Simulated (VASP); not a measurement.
# Li2Pd (P6/mmm) in VASP: single point with PBEsol

Aim: the single point of Li2Pd with PBEsol.

Program: VASP 6.6.1. These are calculated values, not measurements. Logs are shortened: lines on timing, memory, paths and dates and some standing lists are left out, and cuts for length are marked.

**1. The cell of the first run**

Symmetry: P6/mmm, No. 191, hexagonal system. The conventional cell has a = 4.201 Å, b = 4.201 Å, c = 2.662 Å, α = 90.00°, β = 90.00°, γ = 120.00°. Li (site symmetry -6m2) has 5 Li at 2.43 to 2.66 Å and 6 Pd at 2.77 Å within 3.2 Å. Pd (site symmetry 6/mmm) has 2 Pd at 2.66 Å and 12 Li at 2.77 Å within 3.5 Å.

**2. Single point, PBEsol**

POSCAR

```
Li2Pd
1.0
    4.2006204714      0.0000000000      0.0000000000
   -2.1003102357      3.6378440399      0.0000000000
    0.0000000000      0.0000000000      2.6620106934
Li Pd
2 1
Direct
    0.3333333333      0.6666666667      0.5000000000
    0.6666666667      0.3333333333      0.5000000000
    0.0000000000      0.0000000000      0.0000000000
```

INCAR.step1

```
SYSTEM = Li2Pd
PREC = Accurate
ENCUT = 520
EDIFF = 1E-6
ISMEAR = 0
SIGMA = 0.1
LREAL = .False.
LASPH = .True.
NELM = 60
ALGO = Normal
ISIF = 2
LWAVE = .False.
LCHARG = .True.
LMAXMIX = 4
GGA = PS
NBANDS = 15
```

KPOINTS.step1

```
regular mesh
0
Gamma
  12 12 16
  0 0 0
```

INCAR.step2

```
SYSTEM = Li2Pd
PREC = Accurate
ENCUT = 520
EDIFF = 1E-6
ISMEAR = -5
SIGMA = 0.1
LREAL = .False.
LASPH = .True.
NELM = 60
ALGO = Normal
ISIF = 2
LWAVE = .False.
LCHARG = .False.
LMAXMIX = 4
GGA = PS
LORBIT = 11
NBANDS = 15
NEDOS = 2001
ICHARG = 11
```

KPOINTS.step2

```
regular mesh
0
Gamma
  18 18 24
  0 0 0
```

Potentials or basis: VASP PAW PBE potentials, release 64 (Li_sv, Pd).

On the command line:

```
> cat potpaw_PBE.64/Li_sv/POTCAR potpaw_PBE.64/Pd/POTCAR > POTCAR
> cp INCAR.step1 INCAR
> cp KPOINTS.step1 KPOINTS
> mpirun -np 1 vasp_std > vasp.out
> cp INCAR.step2 INCAR
> cp KPOINTS.step2 KPOINTS
> mpirun -np 1 vasp_std > vasp.out
```

OUTCAR:

```text
SYSTEM = Li2Pd
   PREC = Accurate
   ENCUT = 520
   EDIFF = 1E-6
   ISMEAR = -5
   LREAL = .False.
   LASPH = .True.
   NELM = 60
   ISIF = 2
   GGA = PS
   LORBIT = 11
   ICHARG = 11

 ion  position               nearest neighbor table
   1  0.333  0.667  0.500-   2 2.43   2 2.43   2 2.43   3 2.77   3 2.77   3 2.77   3 2.77   3 2.77
                             3 2.77
   2  0.667  0.333  0.500-   1 2.43   1 2.43   1 2.43   3 2.77   3 2.77   3 2.77   3 2.77   3 2.77
                             3 2.77
   3  0.000  0.000  0.000-   1 2.77   2 2.77   1 2.77   2 2.77   2 2.77   2 2.77   1 2.77   1 2.77
                             2 2.77   2 2.77   1 2.77   1 2.77

  LATTYP: Found a hexagonal cell.
 ALAT       =     4.2006204714
 C/A-ratio  =     0.6337184498

  Lattice vectors:

 A1 = (   4.2006204714,   0.0000000000,   0.0000000000)
 A2 = (  -2.1003102357,   3.6378440399,   0.0000000000)
 A3 = (   0.0000000000,   0.0000000000,   2.6620106934)

Analysis of symmetry for initial positions (statically):
=====================================================================
 Subroutine PRICEL returns:
 Original cell was already a primitive cell.

 Routine SETGRP: Setting up the symmetry group for a
 hexagonal supercell.

 Subroutine GETGRP returns: Found 24 space group operations
 (whereof 24 operations were pure point group operations)
 out of a pool of 24 trial point group operations.

The static configuration has the point symmetry D_6h.

Analysis of symmetry for dynamics (positions and initial velocities):
=====================================================================
 Subroutine PRICEL returns:
 Original cell was already a primitive cell.

 Routine SETGRP: Setting up the symmetry group for a
 hexagonal supercell.

 Subroutine GETGRP returns: Found 24 space group operations
 (whereof 24 operations were pure point group operations)
 out of a pool of 24 trial point group operations.

The dynamic configuration has the point symmetry D_6h.

 Subroutine INISYM returns: Found 24 space group operations
 (whereof 24 operations are pure point group operations),
 and found     1 'primitive' translations

----------------------------------------------------------------------------------------

                                     Primitive cell

  volume of cell :      40.6787

  direct lattice vectors                    reciprocal lattice vectors
     4.200620471  0.000000000  0.000000000     0.238060069  0.137444045  0.000000000
    -2.100310236  3.637844040  0.000000000     0.000000000  0.274888090  0.000000000
     0.000000000  0.000000000  2.662010693     0.000000000  0.000000000  0.375655891

  length of vectors
     4.200620471  4.200620471  2.662010693     0.274888090  0.274888090  0.375655891

  position of ions in fractional coordinates (direct lattice)
     0.333333333  0.666666667  0.500000000
     0.666666667  0.333333333  0.500000000
     0.000000000  0.000000000  0.000000000

  ion indices of the primitive-cell ions
   primitive index   ion index
                 1           1
                 2           2
                 3           3

----------------------------------------------------------------------------------------

 KPOINTS: regular mesh

Automatic generation of k-mesh.
 Grid dimensions read from file:
 generate k-points for:   18   18   24

 Generating k-lattice:

  Cartesian coordinates                     Fractional coordinates (reciprocal lattice)
     0.013225559  0.007635780  0.000000000     0.055555556  0.000000000  0.000000000
     0.000000000  0.015271561  0.000000000     0.000000000  0.055555556  0.000000000
     0.000000000  0.000000000  0.015652329     0.000000000  0.000000000  0.041666667

  Length of vectors
     0.015271561  0.015271561  0.015652329

  Shift w.r.t. Gamma in fractional coordinates (k-lattice)
     0.000000000  0.000000000  0.000000000

 TETIRR: Found   7908 inequivalent tetrahedra from    46656

 Subroutine IBZKPT returns following result:
 ===========================================

 Found    481 irreducible k-points:

 Following reciprocal coordinates:
            Coordinates               Weight
  0.000000  0.000000  0.000000      1.000000
  0.055556  0.000000  0.000000      6.000000
  0.111111  0.000000  0.000000      6.000000
  0.166667  0.000000  0.000000      6.000000
  0.222222  0.000000  0.000000      6.000000
  0.277778  0.000000  0.000000      6.000000
[... 16 lines left out ...]
  0.333333  0.111111  0.000000     12.000000
  0.388889  0.111111  0.000000     12.000000
 [... further k-points ...]
   k-points           NKPTS =    481   k-points in BZ     NKDIM =    481   number of bands    NBANDS=     15
   number of dos      NEDOS =   2001   number of ions     NIONS =      3
   total plane-waves  NPLWV =  20480
   dimension x,y,z NGX =    32 NGY =   32 NGZ =   20
   dimension x,y,z NGXF=    64 NGYF=   64 NGZF=   40
   ions per type =               2   1
   NGX,Y,Z   is equivalent  to a cutoff of  12.66, 12.66, 12.49 a.u.
   NGXF,Y,Z  is equivalent  to a cutoff of  25.33, 25.33, 24.98 a.u.
 SYSTEM =  Li2Pd
   PREC   = accura    normal or accurate (medium, high low for compatibility)
   ISTART =      0    job   : 0-new  1-cont  2-samecut
   ICHARG =     11    charge: 1-file 2-atom 10-const
   ISPIN  =      1    spin polarized calculation?
   LNONCOLLINEAR =      F non collinear calculations
   LSORBIT =      F    spin-orbit coupling
   LASPH  =      T    aspherical Exc in radial PAW
   ENCUT  =  520.0 eV  38.22 Ry    6.18 a.u.   7.81  7.81  4.95*2*pi/ulx,y,z
   NELM   =     60;   NELMIN=  2; NELMDL=  0     # of ELM steps
   EDIFF  = 0.1E-05   stopping-criterion for ELM
   LREAL  =      F    real-space projection
   EDIFFG = 0.1E-04   stopping-criterion for IOM
   NSW    =      0    number of steps for IOM
   IBRION =     -1    ionic relax: 0-MD 1-quasi-New 2-CG
   NFREE  =      0    steps in history (QN), initial steepest desc. (CG)
   ISIF   =      2    stress and relaxation
   ISYM   =      2    0-nonsym 1-usesym 2-fastsym
   POTIM  = 0.5000    time-step for ionic-motion
   TEBEG  =    0.0;   TEEND  =   0.0 temperature during run
   PSTRESS=    0.0 pullay stress
   NELECT =      16.0000    total number of electrons
   NUPDOWN=      -1.0000    fix difference up-down
   EMIN   =  10.00;   EMAX   =-10.00  energy-range for DOS
   EFERMI =   0.00;   METHOD = LEGACY
   ISMEAR =    -5;   SIGMA  =   0.10  broadening in eV -4-tet -1-fermi 0-gaus
   EFERMI_NEDOS =   21; number of points for ismear=-14 and -15
   IALGO  =     38    algorithm
   IMIX   =      4    mixing-type and parameters
     AMIX     =   0.40;   BMIX     =  1.00
     AMIX_MAG =   1.60;   BMIX_MAG =  1.00
  volume/ion in A,a.u.               =      13.56        91.50
  Fermi-wavevector in a.u.,A,eV,Ry     =   1.199478  2.266685 19.575357  1.438748
  Thomas-Fermi vector in A             =   2.335340
   LORBIT       =     11    0 simple, 1 ext, 2 COOP (PROOUT), +10 PAW based schemes
   GGA     = PS    functional components
   LHFCALC =     F    Hartree Fock is set to
   AEXX    =    0.0000 exact exchange contribution
   IVDW    =     0    specifies the selected vdW correction
   LEPSILON=     F    determine dielectric tensor
   LRPA    =     F    only Hartree local field effects (RPA)
 non-spin polarized calculation
 Fermi weights with tetrahedron method with Bloechl corrections
  energy-cutoff  :      520.00
  volume of cell :       40.68
 maximum number of plane-waves:      1113
 NGX is ok and might be reduce to    32

 number of electron      15.9999982 magnetization

 Free energy of the ion-electron system (eV)
  ---------------------------------------------------
  ext. energy  EPLUGINS =         0.00000000
  ---------------------------------------------------
  free energy    TOTEN  =       -10.89092742 eV

  energy without entropy =      -10.89092742  energy(sigma->0) =      -10.89092742

 E-fermi :   4.7327     XC(G=0): -10.0860

 val. band max:        4.8151402417   @ k =   0.3333   0.3333   0.1250
 cond. band min:       4.6965841374   @ k =   0.3889   0.2222   0.0000
 fundamental gap:     -0.1185561044
 Fermi energy:         4.7326646112

 k-point     1 :       0.0000    0.0000    0.0000
  band No.  band energies     occupation
      1     -40.4387      2.00000
      2     -40.3303      2.00000
      3      -0.5885      2.00000
      4       0.8404      2.00000
      5       1.6464      2.00000
      6       1.6464      2.00000
      7       3.6618      2.00000
      8       3.6618      2.00000
      9       8.8157      0.00000
     10       8.8157      0.00000
     11      10.2813      0.00000
     12      10.2814      0.00000
     13      13.8846      0.00000
     14      15.1822      0.00000
     15      16.6674      0.00000

 k-point     2 :       0.0556    0.0000    0.0000
  band No.  band energies     occupation
      1     -40.4380      2.00000
      2     -40.3311      2.00000
      3      -0.5665      2.00000
      4       0.8477      2.00000
      5       1.6457      2.00000
      6       1.6640      2.00000
      7       3.6592      2.00000
      8       3.6613      2.00000
      9       8.4537      0.00000
     10       8.5408      0.00000
     11      10.5568      0.00000
     12      10.5989      0.00000
     13      13.9521      0.00000
     14      15.2987      0.00000
     15      16.7116      0.00000
[... 365 lines left out ...]
      3       0.0685      2.00000
      4       1.2787      2.00000
      5       1.9398      2.00000
      6       2.4441      2.00000
      7       3.5904      2.00000
      8       3.6415      2.00000
      9       3.9793      2.00000
     10       5.5096      0.00000
     11      12.1398      0.00000
     12      14.9698      0.00000
     13      17.2965      0.00000
     14      18.7068      0.00000
     15      18.7388      0.00000

 k-point    24 :       0.3889    0.1111    0.0000
  band No.  band energies     occupation
      1     -40.4021      2.00000
      2     -40.3663      2.00000
      3       0.1145      2.00000
      4       1.3162      2.00000
      5       2.1719      2.00000
      6       2.6005      2.00000
      7       3.4509      2.00000
      8       3.5844      2.00000
      9       3.6396      2.00000
     10       5.2945      0.00000
     11      12.1521      0.00000
     12      15.7630      0.00000
     13      17.4640      0.00000
     14      18.5100      0.00000
     15      19.2307      0.00000

 [... further k-points ...]

------------------------ aborting loop because EDIFF is reached ----------------------------------------

  FORCE on cell =-STRESS in cart. coord.  units (eV):
  Direction    XX          YY          ZZ          XY          YZ          ZX
  --------------------------------------------------------------------------------------
  -------------------------------------------------------------------------------------
  Total        0.1878874      0.1878874      0.1644831      0.0000000      0.0000000      0.0000000
  in kB        7.4001566      7.4001566      6.4783509      0.0000000      0.0000000      0.0000000
  external PRESSURE =       7.0928880 kB  Pullay stress =       0.0000000 kB

 VOLUME and BASIS-vectors are now :
 -----------------------------------------------------------------------------
  energy-cutoff  :      520.00
  volume of cell :       40.68
      direct lattice vectors                 reciprocal lattice vectors
     4.200620471  0.000000000  0.000000000     0.238060069  0.137444045  0.000000000
    -2.100310236  3.637844040  0.000000000     0.000000000  0.274888090  0.000000000
     0.000000000  0.000000000  2.662010693     0.000000000  0.000000000  0.375655891

 POSITION                                       TOTAL-FORCE (eV/Angst)
 -----------------------------------------------------------------------------------
     -0.00000      2.42523      1.33101        -0.000000      0.000000      0.000000
      2.10031      1.21261      1.33101         0.000000      0.000000      0.000000
      0.00000      0.00000      0.00000         0.000000      0.000000      0.000000
 -----------------------------------------------------------------------------------
    total drift:                                0.000000     -0.000000      0.000000

  FREE ENERGIE OF THE ION-ELECTRON SYSTEM (eV)
  ---------------------------------------------------
  free  energy   TOTEN  =       -10.8909274249 eV

  energy  without entropy=      -10.8909274249  energy(sigma->0) =      -10.89092742

 total charge

# of ion       s       p       d       tot
------------------------------------------
    1        2.039   0.073   0.000   2.112
    2        2.039   0.073   0.000   2.112
    3        0.572   0.299   8.576   9.448
--------------------------------------------------
tot          4.651   0.444   8.576  13.672
```

It took 4.8 min on 1 thread of AMD EPYC 7R43 (Zen 3), shared host; peak memory 0.34 GiB.

What came out:

| Item | Value |
| --- | --- |
| Valence electrons inside the program's atomic spheres | Li 2.11; Pd 9.45 |

Caveat: the cutoff is under 1.25 times the usual one of these potentials, so pressure, stress and relaxed cells hold a basis-set (Pulay) error; the PAW data sets were made with another functional, which shifts forces and pressure a little; tetrahedron occupations give inexact forces and stress in metals.
